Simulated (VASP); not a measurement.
Here is a VASP 6.6.1 calculation.

Contents of run.py:

```python
from ase.calculators.vasp import Vasp
from ase.eos import EquationOfState
from ase.io import Trajectory
from ase.spacegroup import crystal
from ase.units import GPa

atoms = crystal(
    ['Pb', 'Sb'],
    basis=[[0.0, 0.0, 0.0], [0.5, 0.0, 0.0]],
    spacegroup=225,
    setting=1,
    cellpar=[6.32248662, 6.32248662, 6.32248662, 90.0, 90.0, 90.0],
    primitive_cell=True,
)
calc = Vasp(
    directory='calc',
    xc='blyp',
    pp='PBE',
    setups='recommended',
    prec='Accurate',
    encut=520,
    ediff=1e-07,
    ismear=0,
    sigma=0.05,
    lreal=False,
    lasph=True,
    nelm=100,
    algo='Normal',
    isif=2,
    lwave=False,
    lcharg=False,
    lnoncollinear=True,
    lorbit=11,
    lsorbit=True,
    gga_compat=False,
    ivdw=13,
    vdw_s6=1.0,
    vdw_s8=2.34076671,
    vdw_a1=0.44488865,
    vdw_a2=4.0933009,
    kpts=[5, 5, 5],
    gamma=True,
)
atoms.calc = calc
cell = atoms.cell.copy()
volumes, energies = [], []
traj = Trajectory('eos.traj', 'w')
for x in [0.94, 0.96, 0.98, 1.0, 1.02, 1.04, 1.06]:
    atoms.set_cell(cell * x ** (1 / 3), scale_atoms=True)
    volumes.append(atoms.get_volume())
    energies.append(atoms.get_potential_energy())
    traj.write(atoms)
    print(f'{x:5.2f} {volumes[-1]:12.5f} {energies[-1]:14.6f}')

v0, e0, B = EquationOfState(volumes, energies, eos='murnaghan').fit()
print(f'V0 = {v0:.4f} A^3, E0 = {e0:.6f} eV, B = {B / GPa:.2f} GPa')
```

Potentials or basis: VASP PAW PBE potentials, release 64 (Pb_d, Sb).

Command:

```console
$ python run.py
```

Question: What does it give for the equilibrium volume?

Answer: 32.35 Å³/atom.

Question: Predict the pressure derivative of the bulk modulus.

Answer: 3.9 (rough: it moves with the points fitted).

Question: Predict the bulk modulus.

Answer: 42 GPa.

Energy against volume, from the lowest point:
| volume (Å³/atom) | energy (meV/atom) |
| --- | --- |
| 29.696 | 32.46 |
| 30.328 | 18.23 |
| 30.960 | 8.25 |
| 31.592 | 2.33 |
| 32.224 | 0.00 |
| 32.855 | 0.96 |
| 33.487 | 4.81 |

Caveat: the PAW data sets were made with another functional, which shifts forces and pressure a little.

The BLYP+D4 equation of state with spin-orbit coupling behind this (2 atoms in its input) took 18 min (wall time) on one MPI rank of Intel Xeon Platinum 8488C (Sapphire Rapids). The host was shared with other jobs, which can slow a run.
